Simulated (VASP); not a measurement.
## LaPb3 under strain

How does the pressure of LaPb3 answer to a change of volume? The bands are shown for each cell. All runs use r2SCAN. Left out of this account: 1 further run (fields: a reference on another mesh). The start is a cell from a database of measured crystal structures.

Method: r2SCAN; plane waves and PAW (La, Pb_d), in VASP 6.6.1.

### Step 1. The structure

It takes space group Pm-3m (No. 221, cubic). Conventional cell: a = 4.906 Å, b = 4.906 Å, c = 4.906 Å, α = 90.00°, β = 90.00°, γ = 90.00°. La has 12 Pb at 3.47 Å nearest. Nearest to Pb lie 4 La at 3.47 Å and 8 Pb at 3.47 Å. Farther neighbours are not listed.

### Step 2. Bands, cell as listed

The mesh alone shows little of the dispersion and can miss band extrema, so KPOINTS_OPT adds a path through the symmetry points after the self-consistent cycle. r2SCAN adds the kinetic-energy density, costs more than a GGA and is run with LASPH.

Input file INCAR:

```
SYSTEM = LaPb3
PREC = Accurate
ENCUT = 400
EDIFF = 1E-06
NELM = 100
ISMEAR = -1
SIGMA = 0.05
LREAL = .FALSE.
ALGO = Normal
METAGGA = R2SCAN
LASPH = .TRUE.
NBANDS = 40
LORBIT = 11
LWAVE = .FALSE.
LCHARG = .FALSE.
KPAR = 4
```

Input file POSCAR:

```
LaPb3
1.0
    4.9060000000      0.0000000000      0.0000000000
    0.0000000000      4.9060000000      0.0000000000
    0.0000000000      0.0000000000      4.9060000000
La Pb
1 3
Direct
    0.0000000000      0.0000000000      0.0000000000
    0.0000000000      0.5000000000      0.5000000000
    0.5000000000      0.0000000000      0.5000000000
    0.5000000000      0.5000000000      0.0000000000
```

Input file KPOINTS:

```
Automatic mesh
0
Gamma
6 6 6
0 0 0
```

Input file KPOINTS_OPT:

```
Line mode
16
Line-mode
Reciprocal
  0.00000000   0.00000000   0.00000000 GAMMA
  0.00000000   0.50000000   0.00000000 X

  0.00000000   0.50000000   0.00000000 X
  0.50000000   0.50000000   0.00000000 M

  0.50000000   0.50000000   0.00000000 M
  0.00000000   0.00000000   0.00000000 GAMMA

  0.00000000   0.00000000   0.00000000 GAMMA
  0.50000000   0.50000000   0.50000000 R

  0.50000000   0.50000000   0.50000000 R
  0.00000000   0.50000000   0.00000000 X

  0.50000000   0.50000000   0.00000000 M
  0.50000000   0.50000000   0.50000000 R
```

PAW data sets: La and Pb_d (PBE family, release 64).

Command:

```sh
> mpirun -np 4 vasp_std
```

Log:

```text
[banner, memory and clock lines left out]
running    4 mpi-ranks, on    1 nodes
 distrk:  each k-point on    1 cores,    4 groups
 distr:  one band on    1 cores,    1 groups

 POSCAR found type information on POSCAR LaPb
 POSCAR found :  2 types and       4 ions
|                                                                             |
|               ----> ADVICE to this user running VASP <----                  |
|                                                                             |
|     You enforced a specific xc type in the INCAR file but a different       |
|     [... a line on the potential file left out ...]
|     I HOPE YOU KNOW WHAT YOU ARE DOING!                                     |
|                                                                             |

 LDA part: xc-table for (None), standard interpolation
 POSCAR, INCAR and KPOINTS ok, starting setup
 FFT: planning ... GRIDC
 FFT: planning ... GRID_SOFT
 FFT: planning ... GRID
 WAVECAR not read
 entering main loop
       N       E                     dE             d eps       ncg     rms          rms(c)
DAV:   1     0.417070697130E+03    0.41707E+03   -0.19701E+04  1640   0.157E+03
DAV:   2    -0.129168380489E+03   -0.54624E+03   -0.51260E+03  1624   0.382E+02
DAV:   3    -0.209512265119E+03   -0.80344E+02   -0.78331E+02  1960   0.189E+02
DAV:   4    -0.214285829838E+03   -0.47736E+01   -0.47306E+01  2536   0.505E+01
DAV:   5    -0.214544809401E+03   -0.25898E+00   -0.25875E+00  2736   0.944E+00    0.394E+00
DAV:   6    -0.200746192710E+03    0.13799E+02   -0.64799E+00  2400   0.303E+01    0.201E+00
DAV:   7    -0.200772073123E+03   -0.25880E-01   -0.37545E-01  2584   0.523E+00    0.145E+00
DAV:   8    -0.200798797358E+03   -0.26724E-01   -0.27123E-01  2560   0.614E+00    0.504E-01
DAV:   9    -0.200790686989E+03    0.81104E-02   -0.46511E-02  2520   0.261E+00    0.254E-01
DAV:  10    -0.200789162997E+03    0.15240E-02   -0.17994E-02  2440   0.167E+00    0.812E-02
DAV:  11    -0.200789139353E+03    0.23644E-04   -0.25177E-03  2600   0.570E-01    0.372E-02
DAV:  12    -0.200789261673E+03   -0.12232E-03   -0.49783E-04  2488   0.146E-01    0.190E-02
DAV:  13    -0.200789278388E+03   -0.16716E-04   -0.10022E-04  3040   0.479E-02    0.112E-02
DAV:  14    -0.200789276090E+03    0.22980E-05   -0.14052E-05  2640   0.324E-02    0.529E-03
DAV:  15    -0.200789274114E+03    0.19762E-05   -0.10880E-05  2496   0.450E-02    0.156E-03
DAV:  16    -0.200789274863E+03   -0.74873E-06   -0.16430E-06  1728   0.103E-02
   1 F= -.20078927E+03 E0= -.20078058E+03  d E =-.173920E-01
 Start KPOINTS_OPT (optional k-point list driver)
k-point batch [1-20\96]
       N       E                     dE             ncg
DAV:   1     0.623727604680E+04   -0.47842E+04     1648
DAV:   2    -0.479460821777E+04   -0.11032E+05     1600
DAV:   3    -0.645343925075E+04   -0.16588E+04     1976
DAV:   4    -0.654194400507E+04   -0.88505E+02     2496
DAV:   5    -0.654701898748E+04   -0.50750E+01     2800
DAV:   6    -0.654720098915E+04   -0.18200E+00     2456
DAV:   7    -0.654721323803E+04   -0.12249E-01     2696
DAV:   8    -0.654721386657E+04   -0.62854E-03     2576
DAV:   9    -0.654721389981E+04   -0.33249E-04     2568
DAV:  10    -0.654721390091E+04   -0.10934E-05     1496
DAV:  11    -0.654721390111E+04   -0.20232E-06     1040
[...]
k-point batch [81-96\96]
       N       E                     dE             ncg
DAV:   1     0.848863003156E+04   -0.16876E+05     1304
DAV:   2    -0.369845575405E+03   -0.88585E+04     1336
DAV:   3    -0.165392354406E+04   -0.12841E+04     1584
DAV:   4    -0.171932172806E+04   -0.65398E+02     1968
DAV:   5    -0.172272991583E+04   -0.34082E+01     2184
DAV:   6    -0.172283735706E+04   -0.10744E+00     1976
DAV:   7    -0.172284411051E+04   -0.67535E-02     2184
DAV:   8    -0.172284438585E+04   -0.27533E-03     1944
DAV:   9    -0.172284440317E+04   -0.17326E-04     1832
DAV:  10    -0.172284440395E+04   -0.77666E-06     1080
```

Elapsed: 65 s, on 4 MPI ranks of Intel Xeon 6975P-C (Granite Rapids), shared host; peak memory 0.96 GiB.

The logs omit lines about the potential files and the build; timing stands in the text.

From OUTCAR (step 2):

```text
ion  position               nearest neighbor table
   1  0.000  0.000  0.000-   2 3.47   3 3.47   4 3.47   2 3.47   3 3.47   2 3.47   4 3.47   2 3.47
                             3 3.47   4 3.47   3 3.47   4 3.47
   2  0.000  0.500  0.500-   1 3.47   3 3.47   4 3.47   1 3.47   4 3.47   1 3.47   3 3.47   1 3.47
                             3 3.47   4 3.47   4 3.47   3 3.47
   3  0.500  0.000  0.500-   1 3.47   2 3.47   4 3.47   1 3.47   4 3.47   2 3.47   4 3.47   4 3.47
                             1 3.47   2 3.47   1 3.47   2 3.47
   4  0.500  0.500  0.000-   1 3.47   2 3.47   3 3.47   2 3.47   3 3.47   1 3.47   3 3.47   3 3.47
                             1 3.47   2 3.47   2 3.47   1 3.47

  LATTYP: Found a simple cubic cell.
 ALAT       =     4.9060000000

 Subroutine GETGRP returns: Found 48 space group operations
 (whereof 48 operations were pure point group operations)

The static configuration has the point symmetry O_h .

 Found     20 irreducible k-points:

   k-points           NKPTS =     20   k-points in BZ     NKDIM =     20   number of bands    NBANDS=     40

   dimension x,y,z NGX =    32 NGY =   32 NGZ =   32
   dimension x,y,z NGXF=    64 NGYF=   64 NGZF=   64

   ENCUT  =  400.0 eV  29.40 Ry    5.42 a.u.   8.00  8.00  8.00*2*pi/ulx,y,z

   NELECT =      53.0000    total number of electrons

 k-points in reciprocal lattice and weights: Automatic mesh
   0.00000000  0.00000000  0.00000000       0.005
   0.16666667  0.00000000  0.00000000       0.028
   0.33333333  0.00000000  0.00000000       0.028
   0.50000000  0.00000000  0.00000000       0.014
   0.16666667  0.16666667  0.00000000       0.056
   0.33333333  0.16666667  0.00000000       0.111
   0.50000000  0.16666667  0.00000000       0.056
   0.33333333  0.33333333  0.00000000       0.056
   0.50000000  0.33333333  0.00000000       0.056
[...]
0.50000000  0.50000000  0.33333333       0.028
   0.50000000  0.50000000  0.50000000       0.005

 average (electrostatic) potential at core
       1-101.9945       2 -95.0455       3 -95.0455       4 -95.0455

 E-fermi :   8.3915

 k-point     1 :       0.0000    0.0000    0.0000
  band No.  band energies     occupation
    ...
     21       1.2012      2.00000
     22       1.2012      2.00000
     23       5.7489      2.00000
     24       5.7489      2.00000
     25       5.7489      2.00000
     26       9.2324      0.00000
     27       9.2324      0.00000
     28       9.2324      0.00000
     29      10.1324      0.00000
     30      10.1324      0.00000
    ...

 k-point     2 :       0.1667    0.0000    0.0000
  band No.  band energies     occupation
    ...
     22       1.2670      2.00000
     23       5.7795      2.00000
     24       5.7795      2.00000
     25       6.2045      2.00000
     26       8.1321      1.98890
     27       8.7538      0.00143
     28       8.7538      0.00143
     29      10.2053      0.00000
     30      10.2500      0.00000
     31      10.3974      0.00000
    ...

 k-point     3 :       0.3333    0.0000    0.0000
  band No.  band energies     occupation
    ...
     24       5.7990      2.00000
     25       6.9993      2.00000
     26       7.2515      2.00000
     27       8.4091      0.82632
     28       8.4091      0.82632
     29      10.1676      0.00000
     30      10.2363      0.00000
     31      10.3889      0.00000
     32      10.4571      0.00000
     33      10.4571      0.00000
    ...

  Total        1.0407644      1.0407644      1.0407644     -0.0000000     -0.0000000      0.0000000
  in kB       14.1214849     14.1214849     14.1214849     -0.0000000     -0.0000000      0.0000000
  external PRESSURE =      14.1214849 kB  Pullay stress =       0.0000000 kB

  energy-cutoff  :      400.00
  volume of cell :      118.08
      direct lattice vectors                 reciprocal lattice vectors
     4.906000000  0.000000000  0.000000000     0.203832042  0.000000000  0.000000000
     0.000000000  4.906000000  0.000000000     0.000000000  0.203832042  0.000000000
     0.000000000  0.000000000  4.906000000     0.000000000  0.000000000  0.203832042

 POSITION                                       TOTAL-FORCE (eV/Angst)
 -----------------------------------------------------------------------------------
      0.00000      0.00000      0.00000         0.000000      0.000000      0.000000
      0.00000      2.45300      2.45300         0.000000      0.000000      0.000000
      2.45300      0.00000      2.45300         0.000000      0.000000      0.000000
      2.45300      2.45300      0.00000         0.000000      0.000000      0.000000
 -----------------------------------------------------------------------------------
    total drift:                               -0.000000     -0.000000     -0.000000

  FREE ENERGIE OF THE ION-ELECTRON SYSTEM (eV)
  ---------------------------------------------------
  free  energy   TOTEN  =      -200.7892748627 eV

  energy  without entropy=     -200.7718828231  energy(sigma->0) =     -200.78057884

 total charge
# of ion       s       p       d       f       tot
--------------------------------------------------
    1        1.986   5.650   0.734   0.133   8.502
    2        1.325   0.924   9.789   0.000  12.039
    3        1.325   0.924   9.789   0.000  12.039
    4        1.325   0.924   9.789   0.000  12.039
--------------------------------------------------
tot          5.961   8.422  30.101   0.133  44.618

[... 3 further parts left out ...]
```

This run has no spin polarisation. Its electron count is odd, so without a moment it is a metal by construction. The k-mesh is coarse for a metal. Spin-orbit coupling is off here; with elements this heavy it splits and shifts levels by tenths of an eV or more. The PAW data sets were made with PBE, which is usual practice but a small mismatch for other functionals.

Numbers from this step:

```
SCF cycles              : 16
electrons               : 53
bands                   : 40
irreducible k-points    : 20
symmetry operations     : 48
free energy (TOTEN)     : -200.7893 eV
energy at zero smearing : -200.7806 eV
Fermi energy            : 8.392 eV
pressure                : 1.412 GPa
metallic                : yes
```

The electronic bands at the labelled points (eV, zero at the Fermi level; # counts the bands kept):

```
          point     #4     #5     #6     #7     #8    #9   #10   #11
              Γ  -2.64  -2.64  -2.64   0.84   0.84  0.84  1.74  1.74
0.47 of the way  -2.60  -2.60  -1.81  -0.77   0.17  0.17  1.83  1.90
              X  -2.61  -2.61  -1.82  -0.16   0.00  0.00  0.93  1.86
0.47 of the way  -2.95  -2.23  -1.86  -0.85  -0.66  0.72  1.41  1.50
              M  -4.19  -1.45  -1.45  -1.08   0.18  0.33  0.33  1.97
0.47 of the way  -2.78  -2.31  -2.08  -0.76  -0.04  0.49  1.31  1.75
              Γ  -2.64  -2.64  -2.64   0.84   0.84  0.84  1.74  1.74
0.53 of the way  -3.94  -2.10  -2.10  -0.88   0.33  0.33  1.55  1.94
              R  -4.59  -2.88  -2.88  -2.88   1.85  1.85  1.85  2.00
0.53 of the way  -3.20  -2.83  -2.54  -1.02  -0.04  1.32  1.33  1.86
              X  -2.61  -2.61  -1.82  -0.16   0.00  0.00  0.93  1.86
      jump to M  -4.19  -1.45  -1.45  -1.08   0.18  0.33  0.33  1.97
0.53 of the way  -3.55  -3.50  -2.42  -2.42   1.51  1.51  1.88  1.98
              R  -4.59  -2.88  -2.88  -2.88   1.85  1.85  1.85  2.00
```

Of the projections kept (La, Pb), the largest for each band there; the rest of the weight can lie on other orbitals:

```
point       #4       #5       #6       #7       #8       #9      #10      #11
    Γ  Pb 0.91  Pb 0.90  Pb 0.91  La 0.61  La 0.61  La 0.61  La 0.74  La 0.74
    X  Pb 0.74  Pb 0.74  Pb 0.53  Pb 0.86  Pb 0.71  Pb 0.71  Pb 0.69  La 0.93
    M  Pb 0.80  Pb 0.58  Pb 0.58  Pb 1.00  Pb 0.81  Pb 0.69  Pb 0.69  La 0.99
    Γ  Pb 0.91  Pb 0.91  Pb 0.91  La 0.61  La 0.61  La 0.61  La 0.74  La 0.74
    R  Pb 0.98  Pb 0.85  Pb 0.85  Pb 0.85  La 0.96  La 0.96  La 0.96  La 1.00
    X  Pb 0.74  Pb 0.74  Pb 0.53  Pb 0.86  Pb 0.71  Pb 0.71  Pb 0.69  La 0.93
```

There is no gap at this level.

[end of part 1 of 4]

[Lines on the potential files, build, host, timing and source positions are cut from VASP's logs without a mark.]

[Logs are printed without paths, hosts, clocks, repeated set-up lines and the standing remarks that a program may print on its own settings, such as how far it seeks lower states.]

[Hosts, paths, dates, database ids (printed as entryN), source tags and the programs' standing remarks are cut or masked in the printed files.]

[A measured line is paired with the nearest computed mode of its activity, which favours agreement.]

[In band tables of VASP the shares of atoms and orbitals are scaled to a sum of 1 inside the atoms' spheres.]
